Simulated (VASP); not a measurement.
# SnF4 (I4/mmm) in VASP: notebook

Runs on SnF4. Level: PBEsol. Tasks: single point.

Everything below comes from runs of VASP 6.6.1. Logs are shortened: lines on timing, memory, paths and dates and some standing lists are left out, and cuts for length are marked.

## 1. The cell of the first run

Symmetry: I4/mmm, No. 139, tetragonal system. The conventional cell has a = 3.726 Å, b = 3.726 Å, c = 8.564 Å, α = 90.00°, β = 90.00°, γ = 90.00°. Within 2.5 Å of Sn (site symmetry 4/mmm) lie 6 F at 1.86 to 2.03 Å. F (site symmetry 4mm) has 1 Sn at 2.03 Å and 4 F at 2.64 Å within 2.7 Å. F (site symmetry mmm) has 2 Sn at 1.86 Å within 2.5 Å.

## 2. Single point, PBEsol (strain -0.080 along x and y, +0.080 along z)

Contents of INCAR:

```
SYSTEM = SnF4
PREC     = Accurate       ! precision mode
ENCUT    = 520            ! plane-wave cutoff, eV
EDIFF    = 1E-6           ! SCF threshold, eV
ISMEAR   = 0              ! smearing method
SIGMA    = 0.05           ! smearing width, eV
LREAL    = .False.        ! projectors in reciprocal space
LASPH    = .True.         ! aspherical terms in the spheres
NELM     = 100            ! most SCF steps
ALGO     = Normal         ! electronic algorithm
ISIF     = 2              ! what is computed and relaxed
LWAVE    = .False.        ! write WAVECAR
LCHARG   = .False.        ! write CHGCAR
GGA      = PS             ! functional
NBANDS   = 29             ! bands
```

Contents of KPOINTS:

```
regular mesh
0
Gamma
  8 8 8
  0 0 0
```

Contents of POSCAR:

```
SnF4
1.0
   -1.8630000000      1.8630000000      4.2822000000
    1.8630000000     -1.8630000000      4.2822000000
    1.8630000000      1.8630000000     -4.2822000000
Sn F
1 4
Direct
    0.0000000000      0.0000000000      0.0000000000
    0.2370000000      0.2370000000      0.0000000000
    0.7630000000      0.7630000000      0.0000000000
    0.5000000000      0.0000000000      0.5000000000
    0.0000000000      0.5000000000      0.5000000000
```

Potentials or basis: VASP PAW PBE potentials, release 64 (Sn_d, F).

Run with:

```bash
> cat potpaw_PBE.64/Sn_d/POTCAR potpaw_PBE.64/F/POTCAR > POTCAR
> mpirun -np 1 vasp_std > vasp.out
```

OUTCAR:

```text
SYSTEM = SnF4
   PREC = Accurate
   ENCUT = 520
   EDIFF = 1E-6
   ISMEAR = 0
   LREAL = .False.
   LASPH = .True.
   NELM = 100
   ISIF = 2
   GGA = PS

 ion  position               nearest neighbor table
   1  0.000  0.000  0.000-   4 1.86   5 1.86   5 1.86   4 1.86   2 2.03   3 2.03
   2  0.237  0.237  0.000-   1 2.03
   3  0.763  0.763  0.000-   1 2.03
   4  0.500  0.000  0.500-   1 1.86   1 1.86
   5  0.000  0.500  0.500-   1 1.86   1 1.86

  LATTYP: Found a body centered tetragonal cell.
 ALAT       =     3.7260000000
 C/A-ratio  =     2.2985507246

  Lattice vectors:

 A1 = (  -1.8630000000,   1.8630000000,   4.2822000000)
 A2 = (   1.8630000000,  -1.8630000000,   4.2822000000)
 A3 = (   1.8630000000,   1.8630000000,  -4.2822000000)

Analysis of symmetry for initial positions (statically):
=====================================================================
 Subroutine PRICEL returns:
 Original cell was already a primitive cell.

 Routine SETGRP: Setting up the symmetry group for a
 body centered tetragonal supercell.

 Subroutine GETGRP returns: Found 16 space group operations
 (whereof 16 operations were pure point group operations)
 out of a pool of 16 trial point group operations.

The static configuration has the point symmetry D_4h.

Analysis of symmetry for dynamics (positions and initial velocities):
=====================================================================
 Subroutine PRICEL returns:
 Original cell was already a primitive cell.

 Routine SETGRP: Setting up the symmetry group for a
 body centered tetragonal supercell.

 Subroutine GETGRP returns: Found 16 space group operations
 (whereof 16 operations were pure point group operations)
 out of a pool of 16 trial point group operations.

The dynamic configuration has the point symmetry D_4h.

 Subroutine INISYM returns: Found 16 space group operations
 (whereof 16 operations are pure point group operations),
 and found     1 'primitive' translations

----------------------------------------------------------------------------------------

                                     Primitive cell

  volume of cell :      59.4501

  direct lattice vectors                    reciprocal lattice vectors
    -1.863000000  1.863000000  4.282200000     0.000000000  0.268384326  0.116762412
     1.863000000 -1.863000000  4.282200000     0.268384326  0.000000000  0.116762412
     1.863000000  1.863000000 -4.282200000     0.268384326  0.268384326  0.000000000

  length of vectors
     5.027800199  5.027800199  5.027800199     0.292683459  0.292683459  0.379552754

  position of ions in fractional coordinates (direct lattice)
     0.000000000  0.000000000  0.000000000
     0.237000000  0.237000000  0.000000000
     0.763000000  0.763000000  0.000000000
     0.500000000  0.000000000  0.500000000
     0.000000000  0.500000000  0.500000000

  ion indices of the primitive-cell ions
   primitive index   ion index
                 1           1
                 2           2
                 3           3
                 4           4
                 5           5

----------------------------------------------------------------------------------------

 KPOINTS: regular mesh

Automatic generation of k-mesh.
 Grid dimensions read from file:
 generate k-points for:    8    8    8

 Generating k-lattice:

  Cartesian coordinates                     Fractional coordinates (reciprocal lattice)
     0.000000000  0.033548041  0.014595301     0.125000000  0.000000000  0.000000000
     0.033548041  0.000000000  0.014595301     0.000000000  0.125000000  0.000000000
     0.033548041  0.033548041  0.000000000     0.000000000  0.000000000  0.125000000

  Length of vectors
     0.036585432  0.036585432  0.047444094

  Shift w.r.t. Gamma in fractional coordinates (k-lattice)
     0.000000000  0.000000000  0.000000000

 Subroutine IBZKPT returns following result:
 ===========================================

 Found     59 irreducible k-points:

 Following reciprocal coordinates:
            Coordinates               Weight
  0.000000  0.000000  0.000000      1.000000
  0.125000 -0.000000  0.000000      8.000000
  0.250000 -0.000000  0.000000      8.000000
  0.375000  0.000000  0.000000      8.000000
  0.500000 -0.000000  0.000000      4.000000
  0.125000  0.125000  0.000000      8.000000
[... 16 lines left out ...]
  0.250000  0.125000  0.125000     16.000000
  0.375000  0.125000  0.125000      8.000000
 [... further k-points ...]
   k-points           NKPTS =     59   k-points in BZ     NKDIM =     59   number of bands    NBANDS=     29
   number of dos      NEDOS =    301   number of ions     NIONS =      5
   total plane-waves  NPLWV =  64000
   dimension x,y,z NGX =    40 NGY =   40 NGZ =   40
   dimension x,y,z NGXF=    80 NGYF=   80 NGZF=   80
   ions per type =               1   4
   NGX,Y,Z   is equivalent  to a cutoff of  13.23, 13.23, 13.23 a.u.
   NGXF,Y,Z  is equivalent  to a cutoff of  26.45, 26.45, 26.45 a.u.
 SYSTEM =  SnF4
   PREC   = accura    normal or accurate (medium, high low for compatibility)
   ISTART =      0    job   : 0-new  1-cont  2-samecut
   ICHARG =      2    charge: 1-file 2-atom 10-const
   ISPIN  =      1    spin polarized calculation?
   LNONCOLLINEAR =      F non collinear calculations
   LSORBIT =      F    spin-orbit coupling
   LASPH  =      T    aspherical Exc in radial PAW
   ENCUT  =  520.0 eV  38.22 Ry    6.18 a.u.   9.35  9.35  9.35*2*pi/ulx,y,z
   NELM   =    100;   NELMIN=  2; NELMDL= -5     # of ELM steps
   EDIFF  = 0.1E-05   stopping-criterion for ELM
   LREAL  =      F    real-space projection
[... 7 lines left out ...]
   TEBEG  =    0.0;   TEEND  =   0.0 temperature during run
   PSTRESS=    0.0 pullay stress
   NELECT =      42.0000    total number of electrons
   NUPDOWN=      -1.0000    fix difference up-down
   EMIN   =  10.00;   EMAX   =-10.00  energy-range for DOS
   EFERMI =   0.00;   METHOD = LEGACY
   ISMEAR =     0;   SIGMA  =   0.05  broadening in eV -4-tet -1-fermi 0-gaus
   EFERMI_NEDOS =   21; number of points for ismear=-14 and -15
   IALGO  =     38    algorithm
   IMIX   =      4    mixing-type and parameters
     AMIX     =   0.40;   BMIX     =  1.00
     AMIX_MAG =   1.60;   BMIX_MAG =  1.00
  volume/ion in A,a.u.               =      11.89        80.24
  Fermi-wavevector in a.u.,A,eV,Ry     =   1.458054  2.755323 28.924931  2.125922
  Thomas-Fermi vector in A             =   2.574784
   LORBIT       =      0    0 simple, 1 ext, 2 COOP (PROOUT), +10 PAW based schemes
   GGA     = PS    functional components
   LHFCALC =     F    Hartree Fock is set to
   AEXX    =    0.0000 exact exchange contribution
   IVDW    =     0    specifies the selected vdW correction
   LEPSILON=     F    determine dielectric tensor
   LRPA    =     F    only Hartree local field effects (RPA)
 non-spin polarized calculation
 Gauss-broadening in eV      SIGMA  =   0.05
  energy-cutoff  :      520.00
  volume of cell :       59.45
 maximum number of plane-waves:      1627
 NGX is ok and might be reduce to    40
   NGX = 19   NGY = 19   NGZ = 19

 number of electron      41.9999993 magnetization

 Free energy of the ion-electron system (eV)
  ---------------------------------------------------
  ext. energy  EPLUGINS =         0.00000000
  ---------------------------------------------------
  free energy    TOTEN  =       -22.09769363 eV

  energy without entropy =      -22.09769363  energy(sigma->0) =      -22.09769363

 E-fermi :   2.6283     XC(G=0): -10.4631

 val. band max:        2.2878733289   @ k =   0.5000   0.5000   0.0000
 cond. band min:       4.4554534835   @ k =   0.0000   0.0000   0.0000
 fundamental gap:      2.1675801547
 Fermi energy:         2.6283414927

 k-point     1 :       0.0000    0.0000    0.0000
  band No.  band energies     occupation
      1     -23.7175      2.00000
      2     -23.7171      2.00000
      3     -19.2986      2.00000
      4     -18.4322      2.00000
      5     -18.2199      2.00000
      6     -18.2199      2.00000
[... 21 lines left out ...]
     28      17.4953      0.00000
     29      18.5472      0.00000

 k-point     2 :       0.1250   -0.0000    0.0000
  band No.  band energies     occupation
      1     -23.7153      2.00000
      2     -23.5910      2.00000
      3     -19.2829      2.00000
      4     -18.4416      2.00000
      5     -18.2295      2.00000
      6     -18.2195      2.00000
[... 21 lines left out ...]
     28      17.2086      0.00000
     29      18.1908      0.00000

 k-point     3 :       0.2500   -0.0000    0.0000
  band No.  band energies     occupation
      1     -23.7109      2.00000
      2     -23.2466      2.00000
      3     -19.2596      2.00000
      4     -18.4641      2.00000
      5     -18.2523      2.00000
      6     -18.2185      2.00000
[... 21 lines left out ...]
     28      16.9692      0.00000
     29      18.3947      0.00000

 k-point     4 :       0.3750    0.0000    0.0000
  band No.  band energies     occupation
      1     -23.7066      2.00000
      2     -22.8151      2.00000
      3     -19.3045      2.00000
      4     -18.4865      2.00000
      5     -18.2758      2.00000
      6     -18.2176      2.00000
[... 21 lines left out ...]
     28      17.3239      0.00000
     29      18.4470      0.00000

 k-point     5 :       0.5000   -0.0000    0.0000
  band No.  band energies     occupation
      1     -23.7050      2.00000
      2     -22.5930      2.00000
      3     -19.3878      2.00000
      4     -18.4958      2.00000
      5     -18.2961      2.00000
      6     -18.2172      2.00000
[... 21 lines left out ...]
     28      17.3631      0.00000
     29      18.0143      0.00000
[... 510 lines left out ...]
     28      17.2394      0.00000
     29      17.8233      0.00000

 k-point    22 :       0.1250    0.1250    0.1250
  band No.  band energies     occupation
      1     -23.2667      2.00000
      2     -23.2142      2.00000
      3     -19.2601      2.00000
      4     -18.4978      2.00000
      5     -18.2514      2.00000
      6     -18.2505      2.00000
[... 21 lines left out ...]
     28      17.1246      0.00000
     29      17.1908      0.00000

 k-point    23 :       0.2500    0.1250    0.1250
  band No.  band energies     occupation
      1     -23.2375      2.00000
      2     -22.8061      2.00000
      3     -19.2999      2.00000
      4     -18.5223      2.00000
      5     -18.3905      2.00000
      6     -18.2727      2.00000
[... 21 lines left out ...]
     28      17.3138      0.00000
     29      17.6402      0.00000

 k-point    24 :       0.3750    0.1250    0.1250
  band No.  band energies     occupation
      1     -23.2349      2.00000
      2     -22.5832      2.00000
      3     -19.3841      2.00000
      4     -18.6113      2.00000
      5     -18.5325      2.00000
      6     -18.2818      2.00000
[... 21 lines left out ...]
     28      17.5108      0.00000
     29      17.8844      0.00000

 [... further k-points ...]
[... 5 lines left out ...]
  --------------------------------------------------------------------------------------
  -------------------------------------------------------------------------------------
  Total       16.5031233     16.5031233     -9.2982640      0.0000000     -0.0000000      0.0000000
  in kB      444.7583182    444.7583182   -250.5877334      0.0000000     -0.0000000      0.0000000
  external PRESSURE =     212.9763010 kB  Pullay stress =       0.0000000 kB

 VOLUME and BASIS-vectors are now :
 -----------------------------------------------------------------------------
  energy-cutoff  :      520.00
  volume of cell :       59.45
      direct lattice vectors                 reciprocal lattice vectors
    -1.863000000  1.863000000  4.282200000     0.000000000  0.268384326  0.116762412
     1.863000000 -1.863000000  4.282200000     0.268384326  0.000000000  0.116762412
     1.863000000  1.863000000 -4.282200000     0.268384326  0.268384326  0.000000000

 POSITION                                       TOTAL-FORCE (eV/Angst)
 -----------------------------------------------------------------------------------
      0.00000      0.00000      0.00000         0.000000      0.000000     -0.000000
      0.00000      0.00000      2.02976        -0.000000     -0.000000     -1.850688
      0.00000      0.00000      6.53464        -0.000000     -0.000000      1.850688
      0.00000      1.86300      0.00000         0.000000      0.000000     -0.000000
      1.86300      0.00000      0.00000         0.000000      0.000000     -0.000000
 -----------------------------------------------------------------------------------
    total drift:                                0.000000      0.000000     -0.000000

  FREE ENERGIE OF THE ION-ELECTRON SYSTEM (eV)
  ---------------------------------------------------
  free  energy   TOTEN  =       -22.0976936277 eV

  energy  without entropy=      -22.0976936277  energy(sigma->0) =      -22.09769363
```

Wall time 2.4 min (1 thread of Intel Xeon 6975P-C, shared host); peak memory 0.28 GiB.

What came out:

```yaml
Free_energy: -22.0977 eV
Pressure: 21.3 GPa
Largest_force: 1.851 eV/Å
Band_gap_on_the_k_mesh: 2.17 eV, indirect (least direct gap 2.44 eV)
```

Forces in eV/Å, atoms in the order of the input:
```
Sn   0.000  0.000  0.000
F    0.000  0.000 -1.851
F    0.000  0.000  1.851
F    0.000  0.000  0.000
F    0.000  0.000  0.000
```

Levels at points of the mesh, in eV from the valence-band top:
```csv
k point,band 17,band 18,band 19,band 20,band 21,band 22,band 23,band 24,band 25,band 26
"(0.00, 0.00, 0.00)",-2.44,-1.84,-1.84,-0.27,-0.27,2.17,10.33,11.65,12.58,12.58
"(0.50, 0.00, 0.00)",-2.17,-1.32,-1.15,-1.11,-1.04,5.37,8.60,10.04,11.99,13.14
"(0.50, 0.50, 0.00)",-2.58,-1.97,-1.88,-0.15,0.00,7.47,8.16,8.82,8.91,12.62
"(0.50, 0.50, 0.50)",-2.52,-1.81,-1.81,-0.22,-0.22,3.39,8.76,10.52,13.30,13.30
```

Caveat: the cell differs from its parent crystal (strain -0.080 along x and y, +0.080 along z); the PAW data sets were made with another functional, which shifts forces and pressure a little; spin-orbit coupling is left out, which moves the levels of the heavy elements. A k mesh can miss the band edges.

## 3. Single point, PBEsol (strain +0.000 along x and y, -0.080 along z)

Contents of INCAR:

```
PREC = Accurate
ENCUT = 520
EDIFF = 1E-6
ISMEAR = 0
SIGMA = 0.05
LREAL = False
LASPH = True
NELM = 60
ALGO = Normal
ISIF = 2
LWAVE = False
LCHARG = True
GGA = PS
LELF = True
LVHAR = True
NBANDS = 29
```

Contents of KPOINTS:

```
regular mesh
0
Gamma
  8 8 8
```

Edit POSCAR of step 2 so:

```diff
@@ -2,5 +2,5 @@
 1.0
-   -1.8630000000      1.8630000000      4.2822000000
-    1.8630000000     -1.8630000000      4.2822000000
-    1.8630000000      1.8630000000     -4.2822000000
+   -2.0250000000      2.0250000000      3.6478000000
+    2.0250000000     -2.0250000000      3.6478000000
+    2.0250000000      2.0250000000     -3.6478000000
 Sn F
```

Potentials or basis: VASP PAW PBE potentials, release 64 (Sn_d, F).

Run with:

```bash
> cat potpaw_PBE.64/Sn_d/POTCAR potpaw_PBE.64/F/POTCAR > POTCAR
> mpirun -np 1 vasp_std > vasp.out
```

Wall time 96 s (1 thread of Intel Xeon 6975P-C, shared host); peak memory 0.25 GiB.

The run converged. Its results:

```
Free energy            : -22.8060 eV
Pressure               : 26.2 GPa
Largest force          : 6.279 eV/Å
Band gap on the k mesh : 5.23 eV, indirect (least direct gap 5.55 eV)
```

Forces on the atoms (eV/Å):
```
Sn   0.000  0.000  0.000
F    0.000  0.000  6.279
F    0.000  0.000 -6.279
F    0.000  0.000  0.000
F    0.000  0.000  0.000
```

Stress tensor (GPa, compression positive):
```
 8.25  0.00  0.00
 0.00  8.25  0.00
 0.00  0.00 62.15
```

Levels at points of the mesh, in eV from the valence-band top:
```tsv
k point	band 19	band 20	band 21	band 22	band 23	band 24
(0.00, 0.00, 0.00)	-0.60	-0.32	-0.32	5.23	13.02	13.92
(0.50, 0.00, 0.00)	-0.57	-0.47	-0.16	8.08	10.66	13.46
(0.50, 0.50, 0.00)	-0.16	-0.04	0.00	9.85	9.91	10.62
(0.50, 0.50, 0.50)	-0.71	-0.22	-0.22	6.84	11.83	13.85
```

Caveat: the cell differs from its parent crystal (strain +0.000 along x and y, -0.080 along z); the PAW data sets were made with another functional, which shifts forces and pressure a little; spin-orbit coupling is left out, which moves the levels of the heavy elements. A k mesh can miss the band edges.

(Continued in part 2 of 2.)
